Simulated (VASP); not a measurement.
**VASP 6.6.1 run: Cs₃Bi**

INCAR

```
NSW = 0
MAGMOM = 2 2 2 2
NBANDS = 29
METAGGA = MBJ
IVDW = 11
LWAVE = .FALSE.
ENCUT = 520
LREAL = .FALSE.
EDIFF = 1E-7
LCHARG = .FALSE.
ISIF = 2
LASPH = .TRUE.
SIGMA = 0.02
IBRION = -1
ISMEAR = -1
PREC = Accurate
ISPIN = 2
NELM = 120
```

KPOINTS

```
KPOINTS created by Atomic Simulation Environment
0
Gamma
6 6 6
0 0 0
```

POSCAR

```
Cs Bi
 1.0000000000000000
     0.0000000000000000    4.8049886616000004    4.8049886616000004
     4.8049886616000004    0.0000000000000000    4.8049886616000004
     4.8049886616000004    4.8049886616000004    0.0000000000000000
 Cs  Bi
   3   1
Cartesian
  2.4024943308000002  2.4024943308000002  2.4024943308000002
  7.2074829924000010  7.2074829924000010  7.2074829924000010
  4.8049886616000004  4.8049886616000004  4.8049886616000004
  0.0000000000000000  0.0000000000000000  0.0000000000000000
```

The recommended PBE PAW datasets give the neutral cell 42 valence electrons.

Command

```
mpirun -np 1 vasp_std
```

Problem. Predict the outcome of this run.

Solution. VASP stopped before the first electronic step.

Standard output (part)

```
POSCAR found type information on POSCAR CsBi
 POSCAR found :  2 types and       4 ions
|     EEEEEEE  RRRRRR   RRRRRR   OOOOOOO  RRRRRR      ###     ###     ###     |
|     E        R     R  R     R  O     O  R     R     ###     ###     ###     |
|     E        R     R  R     R  O     O  R     R     ###     ###     ###     |
|     EEEEE    RRRRRR   RRRRRR   O     O  RRRRRR       #       #       #      |
|     E        R    R   R    R   O     O  R    R      ###     ###     ###     |
|     EEEEEEE  R     R  R     R  OOOOOOO  R     R     ###     ###     ###     |
|     Unsupported xc functional, please specify VDW_S6, VDW_S8, VDW_SR        |
|     and VDW_SR8 in the INCAR file.                                          |
|       ---->  I REFUSE TO CONTINUE WITH THIS SICK JOB ... BYE!!! <----       |
```

Time and hardware: the VASP run behind this (4 atoms in its input) lasted 0.8 s of wall time on one MPI rank of Intel Xeon Platinum 8488C. The host was shared with other jobs, which can slow a run.
